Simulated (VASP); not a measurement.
Here is a VASP 6.6.1 calculation.

Contents of INCAR:

```
ALGO = Normal
EDIFF = 1E-6
ENCUT = 520
GGA = PS
ISIF = 2
ISMEAR = -1
LASPH = T
LCHARG = T
LELF = T
LREAL = F
LVHAR = T
LWAVE = F
NBANDS = 18
NELM = 100
PREC = Accurate
SIGMA = 0.05
```

The input KPOINTS:

```
k-points
0
Gamma
  12 12 10
```

File POSCAR:

```
HgPd
1.0
    2.4792661648      0.0000000000      0.0000000000
    0.0000000000      2.4792661648      0.0000000000
    0.0000000000      0.0000000000      3.0331273438
Hg Pd
1 1
Direct
    0.0000000000      0.0000000000      0.0000000000
    0.5000000000      0.5000000000      0.5000000000
```

Potentials or basis: VASP PAW PBE potentials, release 64 (Hg, Pd).

Command:

```bash
$ cat potpaw_PBE.64/Hg/POTCAR potpaw_PBE.64/Pd/POTCAR > POTCAR
$ mpirun -np 1 vasp_std > vasp.out
```

Task: Estimate the band gap on the k mesh.

Result: Zero (band 11 reaches 23.18 eV, above the bottom of band 12 at 14.72 eV).

Task: Estimate the pressure.

Result: 470.1 GPa.

Stress tensor (GPa, compression positive):
```
469.06   0.00   0.00
  0.00 469.06   0.00
  0.00   0.00 472.06
```

Caveat: the PAW data sets were made with another functional, which shifts forces and pressure a little; spin-orbit coupling is left out, which moves the levels of the heavy elements.

Cost: the PBEsol single point behind this (2 atoms in its input) took 92 s of wall time on one MPI rank of AMD EPYC 7R13. The host was shared, so the time is rough.
